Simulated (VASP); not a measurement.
# YbCuSi (P6_3/mmc) in VASP: single point with r2SCAN

Aim: the single point of YbCuSi with r2SCAN.

Program: VASP 6.6.1. These are calculated values, not measurements. Logs are shortened: lines on timing, memory, paths and dates and some standing lists are left out, and cuts for length are marked.

### 1 Starting point

The structure is hexagonal, space group P6_3/mmc (No. 194). Conventional cell: a = 4.113 Å, b = 4.113 Å, c = 7.121 Å, α = 90.00°, β = 90.00°, γ = 120.00°. Yb (site symmetry -3m) has 6 Cu at 2.97 Å and 6 Si at 2.97 Å as nearest neighbours. Cu (site symmetry -6m2) has 3 Si at 2.37 Å as nearest neighbours. Around Si (site symmetry -6m2) lie 3 Cu at 2.37 Å.

### 2 Single point, r2SCAN

The input, POSCAR:

```
YbCuSi
1.0
    4.1130119000      0.0000000000      0.0000000000
   -2.0565059500      3.5619679000      0.0000000000
    0.0000000000      0.0000000000      7.1205896100
Yb Cu Si
2 2 2
Direct
    0.0000000000      0.0000000000      0.0000000000
    0.0000000000      0.0000000000      0.5000000000
    0.3333000000      0.6667000000      0.2500000000
    0.6666000000      0.3333000000      0.7500000000
    0.3333000000      0.6667000000      0.7500000000
    0.6666000000      0.3333000000      0.2500000000
```

The input, INCAR.step1:

```
PREC     = Accurate       # precision mode
ENCUT    = 520            # plane-wave cutoff, eV
ISMEAR   = -1             # smearing method
SIGMA    = 0.1            # smearing width, eV
LREAL    = F              # projectors in reciprocal space
LASPH    = T              # aspherical terms in the spheres
NELM     = 100            # most SCF steps
NBANDS   = 48             # bands
GGA      = PE             # functional
ALGO     = Normal         # electronic algorithm
EDIFF    = 1E-4           # SCF threshold, eV
LWAVE    = T              # write WAVECAR
LCHARG   = F              # write CHGCAR
```

The input, INCAR.step2:

```
PREC     = Accurate       # precision mode
ENCUT    = 520            # plane-wave cutoff, eV
EDIFF    = 1E-6           # SCF threshold, eV
ISMEAR   = -1             # smearing method
SIGMA    = 0.1            # smearing width, eV
LREAL    = F              # projectors in reciprocal space
LASPH    = T              # aspherical terms in the spheres
NELM     = 100            # most SCF steps
ALGO     = Normal         # electronic algorithm
ISIF     = 2              # what is computed and relaxed
LWAVE    = F              # write WAVECAR
LCHARG   = F              # write CHGCAR
METAGGA  = R2SCAN         # meta-GGA
LMIXTAU  = T            
NBANDS   = 48             # bands
ISTART   = 1
```

The input, KPOINTS:

```
regular mesh
0
Gamma
  7 7 4
```

Potentials or basis: VASP PAW PBE potentials, release 64 (Yb, Cu, Si).

The run is started by

```
> cat potpaw_PBE.64/Yb/POTCAR potpaw_PBE.64/Cu/POTCAR potpaw_PBE.64/Si/POTCAR > POTCAR
> cp INCAR.step1 INCAR
> mpirun -np 1 vasp_std > vasp.out
> cp INCAR.step2 INCAR
> mpirun -np 1 vasp_std > vasp.out
```

OUTCAR:

```text
PREC = Accurate
   ENCUT = 520
   EDIFF = 1E-6
   ISMEAR = -1
   LREAL = F
   LASPH = T
   NELM = 100
   ISIF = 2
   METAGGA = R2SCAN
   ISTART = 1

 ion  position               nearest neighbor table
   1  0.000  0.000  0.000-   4 2.97   6 2.97   3 2.97   5 2.97   3 2.97   5 2.97   4 2.97   6 2.97
                             3 2.97   5 2.97   4 2.97   6 2.97   2 3.56   2 3.56
   2  0.000  0.000  0.500-   4 2.97   6 2.97   3 2.97   5 2.97   3 2.97   5 2.97   4 2.97   6 2.97
                             3 2.97   5 2.97   4 2.97   6 2.97   1 3.56   1 3.56
   3  0.333  0.667  0.250-   6 2.37   6 2.37   6 2.37   1 2.97   2 2.97   2 2.97   1 2.97   2 2.97
                             1 2.97
   4  0.667  0.333  0.750-   5 2.37   5 2.37   5 2.37   1 2.97   2 2.97   1 2.97   2 2.97   1 2.97
                             2 2.97
   5  0.333  0.667  0.750-   4 2.37   4 2.37   4 2.37   1 2.97   2 2.97   2 2.97   1 2.97   2 2.97
                             1 2.97
   6  0.667  0.333  0.250-   3 2.37   3 2.37   3 2.37   1 2.97   2 2.97   1 2.97   2 2.97   1 2.97
                             2 2.97

  LATTYP: Found a hexagonal cell.
 ALAT       =     4.1130119000
 C/A-ratio  =     1.7312348671

  Lattice vectors:

 A1 = (   4.1130119000,   0.0000000000,   0.0000000000)
 A2 = (  -2.0565059500,   3.5619679000,   0.0000000000)
 A3 = (   0.0000000000,   0.0000000000,   7.1205896100)

Analysis of symmetry for initial positions (statically):
=====================================================================
 Subroutine PRICEL returns:
 Original cell was already a primitive cell.

 Routine SETGRP: Setting up the symmetry group for a
 hexagonal supercell.

 Subroutine GETGRP returns: Found  4 space group operations
 (whereof  2 operations were pure point group operations)
 out of a pool of 24 trial point group operations.

The static configuration has the point symmetry C_2 .
 The point group associated with its full space group is C_2v.

Analysis of symmetry for dynamics (positions and initial velocities):
=====================================================================
 Subroutine PRICEL returns:
 Original cell was already a primitive cell.

 Routine SETGRP: Setting up the symmetry group for a
 hexagonal supercell.

 Subroutine GETGRP returns: Found  4 space group operations
 (whereof  2 operations were pure point group operations)
 out of a pool of 24 trial point group operations.

The dynamic configuration has the point symmetry C_2 .
 The point group associated with its full space group is C_2v.

 Subroutine INISYM returns: Found  4 space group operations
 (whereof  2 operations are pure point group operations),
 and found     1 'primitive' translations

----------------------------------------------------------------------------------------

                                     Primitive cell

  volume of cell :     104.3196

  direct lattice vectors                    reciprocal lattice vectors
     4.113011900  0.000000000  0.000000000     0.243130831  0.140371843  0.000000000
    -2.056505950  3.561967900  0.000000000     0.000000000  0.280743687  0.000000000
     0.000000000  0.000000000  7.120589610     0.000000000  0.000000000  0.140437808

  length of vectors
     4.113011900  4.113007664  7.120589610     0.280743398  0.280743687  0.140437808

  position of ions in fractional coordinates (direct lattice)
     0.000000000  0.000000000  0.000000000
     0.000000000  0.000000000  0.500000000
     0.333300000  0.666700000  0.250000000
     0.666600000  0.333300000  0.750000000
     0.333300000  0.666700000  0.750000000
     0.666600000  0.333300000  0.250000000

  ion indices of the primitive-cell ions
   primitive index   ion index
                 1           1
                 2           2
                 3           3
                 4           4
                 5           5
                 6           6

----------------------------------------------------------------------------------------

 KPOINTS: regular mesh

Automatic generation of k-mesh.
 Grid dimensions read from file:
 generate k-points for:    7    7    4

 Generating k-lattice:

  Cartesian coordinates                     Fractional coordinates (reciprocal lattice)
     0.034732976  0.020053120  0.000000000     0.142857143 -0.000000000  0.000000000
     0.000000000  0.040106241  0.000000000     0.000000000  0.142857143  0.000000000
     0.000000000  0.000000000  0.035109452     0.000000000  0.000000000  0.250000000

  Length of vectors
     0.040106200  0.040106241  0.035109452

  Shift w.r.t. Gamma in fractional coordinates (k-lattice)
     0.000000000  0.000000000  0.000000000

 Subroutine IBZKPT returns following result:
 ===========================================

 Found     48 irreducible k-points:

 Following reciprocal coordinates:
            Coordinates               Weight
  0.000000  0.000000  0.000000      1.000000
  0.142857  0.000000  0.000000      4.000000
  0.000000  0.142857  0.000000      2.000000
  0.285714  0.000000  0.000000      4.000000
  0.000000  0.285714  0.000000      2.000000
  0.428571  0.000000  0.000000      4.000000
[... 16 lines left out ...]
  0.000000  0.428571  0.250000      4.000000
  0.142857  0.142857  0.250000      8.000000
 [... further k-points ...]
   k-points           NKPTS =     48   k-points in BZ     NKDIM =     48   number of bands    NBANDS=     48
   number of dos      NEDOS =    301   number of ions     NIONS =      6
   total plane-waves  NPLWV =  55296
   dimension x,y,z NGX =    32 NGY =   32 NGZ =   54
   dimension x,y,z NGXF=    64 NGYF=   64 NGZF=  108
   ions per type =               2   2   2
   NGX,Y,Z   is equivalent  to a cutoff of  12.93, 12.93, 12.61 a.u.
   NGXF,Y,Z  is equivalent  to a cutoff of  25.87, 25.87, 25.21 a.u.
 SYSTEM =  unknown system
   PREC   = accura    normal or accurate (medium, high low for compatibility)
   ISTART =      1    job   : 0-new  1-cont  2-samecut
   ICHARG =      0    charge: 1-file 2-atom 10-const
   ISPIN  =      1    spin polarized calculation?
   LNONCOLLINEAR =      F non collinear calculations
   LSORBIT =      F    spin-orbit coupling
   LASPH  =      T    aspherical Exc in radial PAW
   ENCUT  =  520.0 eV  38.22 Ry    6.18 a.u.   7.65  7.65 13.24*2*pi/ulx,y,z
   NELM   =    100;   NELMIN=  2; NELMDL=  0     # of ELM steps
   EDIFF  = 0.1E-05   stopping-criterion for ELM
   LREAL  =      F    real-space projection
   EDIFFG = 0.1E-04   stopping-criterion for IOM
   NSW    =      0    number of steps for IOM
   IBRION =     -1    ionic relax: 0-MD 1-quasi-New 2-CG
   NFREE  =      0    steps in history (QN), initial steepest desc. (CG)
   ISIF   =      2    stress and relaxation
   ISYM   =      2    0-nonsym 1-usesym 2-fastsym
   POTIM  = 0.5000    time-step for ionic-motion
   TEBEG  =    0.0;   TEEND  =   0.0 temperature during run
   PSTRESS=    0.0 pullay stress
   NELECT =      78.0000    total number of electrons
   NUPDOWN=      -1.0000    fix difference up-down
   EMIN   =  10.00;   EMAX   =-10.00  energy-range for DOS
   EFERMI =   0.00;   METHOD = LEGACY
   ISMEAR =    -1;   SIGMA  =   0.10  broadening in eV -4-tet -1-fermi 0-gaus
   EFERMI_NEDOS =   21; number of points for ismear=-14 and -15
   IALGO  =     38    algorithm
   IMIX   =      4    mixing-type and parameters
     AMIX     =   0.40;   BMIX     =  1.00
     AMIX_MAG =   1.60;   BMIX_MAG =  1.00
  volume/ion in A,a.u.               =      17.39       117.33
  Fermi-wavevector in a.u.,A,eV,Ry     =   1.485882  2.807910 30.039569  2.207846
  Thomas-Fermi vector in A             =   2.599238
   LORBIT       =      0    0 simple, 1 ext, 2 COOP (PROOUT), +10 PAW based schemes
   METAGGA = R2SCAN    functional components
   LHFCALC =     F    Hartree Fock is set to
   AEXX    =    0.0000 exact exchange contribution
   IVDW    =     0    specifies the selected vdW correction
   LEPSILON=     F    determine dielectric tensor
   LRPA    =     F    only Hartree local field effects (RPA)
 non-spin polarized calculation
  energy-cutoff  :      520.00
  volume of cell :      104.32
 maximum number of plane-waves:      2834
   NGX = 15   NGY = 15   NGZ = 27

 number of electron      78.0000013 magnetization

 Free energy of the ion-electron system (eV)
  ---------------------------------------------------
  ext. energy  EPLUGINS =         0.00000000
  ---------------------------------------------------
  free energy    TOTEN  =      -113.72781527 eV

  energy without entropy =     -113.43097816  energy(sigma->0) =     -113.57939672

 E-fermi :   5.2135     XC(G=0): -12.1996

 val. band max:        5.2111900146   @ k =   0.2857   0.2857   0.5000
 cond. band min:       5.2180380263   @ k =   0.0000   0.1429   0.2500
 fundamental gap:      0.0068480117
 Fermi energy:         5.2135112741

 k-point     1 :       0.0000    0.0000    0.0000
  band No.  band energies     occupation
      1     -47.6901      2.00000
      2     -47.6798      2.00000
      3     -19.5405      2.00000
      4     -19.2871      2.00000
      5     -19.2870      2.00000
      6     -19.2526      2.00000
[... 40 lines left out ...]
     47      10.1353      0.00000
     48      10.3526      0.00000

 k-point     2 :       0.1429    0.0000    0.0000
  band No.  band energies     occupation
      1     -47.6895      2.00000
      2     -47.6793      2.00000
      3     -19.5340      2.00000
      4     -19.3108      2.00000
      5     -19.2922      2.00000
      6     -19.2723      2.00000
[... 40 lines left out ...]
     47      10.1943      0.00000
     48      10.3244      0.00000

 k-point     3 :       0.0000    0.1429    0.0000
  band No.  band energies     occupation
      1     -47.6895      2.00000
      2     -47.6793      2.00000
      3     -19.5340      2.00000
      4     -19.3108      2.00000
      5     -19.2922      2.00000
      6     -19.2723      2.00000
[... 1060 lines left out ...]
     47      10.5867      0.00000
     48      11.3292      0.00000

 k-point    24 :       0.1429    0.1429    0.2500
  band No.  band energies     occupation
      1     -47.6872      2.00000
      2     -47.6800      2.00000
      3     -19.4814      2.00000
      4     -19.3392      2.00000
      5     -19.3077      2.00000
      6     -19.2987      2.00000
[... 40 lines left out ...]
     47      10.7229      0.00000
     48      10.9545      0.00000

 [... further k-points ...]
[... 5 lines left out ...]
  --------------------------------------------------------------------------------------
  -------------------------------------------------------------------------------------
  Total        2.2619690      2.2654604      3.3874318      0.0000000      0.0000000      0.0000000
  in kB       34.7401197     34.7937415     52.0253748      0.0000000      0.0000000      0.0000000
  external PRESSURE =      40.5197454 kB  Pullay stress =       0.0000000 kB

 VOLUME and BASIS-vectors are now :
 -----------------------------------------------------------------------------
  energy-cutoff  :      520.00
  volume of cell :      104.32
      direct lattice vectors                 reciprocal lattice vectors
     4.113011900  0.000000000  0.000000000     0.243130831  0.140371843  0.000000000
    -2.056505950  3.561967900  0.000000000     0.000000000  0.280743687  0.000000000
     0.000000000  0.000000000  7.120589610     0.000000000  0.000000000  0.140437808

 POSITION                                       TOTAL-FORCE (eV/Angst)
 -----------------------------------------------------------------------------------
      0.00000      0.00000      0.00000        -0.001192      0.000000      0.000000
      0.00000      0.00000      3.56029        -0.001192      0.000000      0.000000
     -0.00021      2.37476      1.78015         0.000425     -0.001686      0.000000
      2.05630      1.18720      5.34044         0.000425      0.001686     -0.000000
     -0.00021      2.37476      5.34044         0.000767     -0.001855      0.000000
      2.05630      1.18720      1.78015         0.000767      0.001855      0.000000
 -----------------------------------------------------------------------------------
    total drift:                                0.000011     -0.000000      0.000000

  FREE ENERGIE OF THE ION-ELECTRON SYSTEM (eV)
  ---------------------------------------------------
  free  energy   TOTEN  =      -113.7278152743 eV

  energy  without entropy=     -113.4309781603  energy(sigma->0) =     -113.57939672
```

Wall time 19 min (1 thread of Intel Xeon 6975P-C (Granite Rapids), shared host); peak memory 0.4 GiB.

Results:

- Free energy: -113.7278 eV
- Pressure: 4.1 GPa
- Band gap on the k mesh: none (metal or under the smearing width)

Forces in eV/Å, atoms in the order of the input:
```
Yb  -0.001  0.000  0.000
Yb  -0.001  0.000  0.000
Cu   0.000 -0.002  0.000
Cu   0.000  0.002  0.000
Si   0.001 -0.002  0.000
Si   0.001  0.002  0.000
```

Levels at points of the mesh, in eV from the Fermi level:
```csv
k point,band 37,band 38,band 39,band 40,band 41,band 42,band 43,band 44
"(0.00, 0.00, 0.00)",-0.27,1.42,1.44,1.90,1.91,2.10,2.10,3.09
"(0.00, 0.00, 0.50)",0.59,0.59,0.59,0.59,2.84,2.84,2.84,2.84
```

Caveat: the PAW data sets were made with another functional, which shifts forces and pressure a little; without U or exact exchange the f levels are misplaced, which can shift volumes. Spin-orbit coupling is left out, which matters for the levels of Yb.
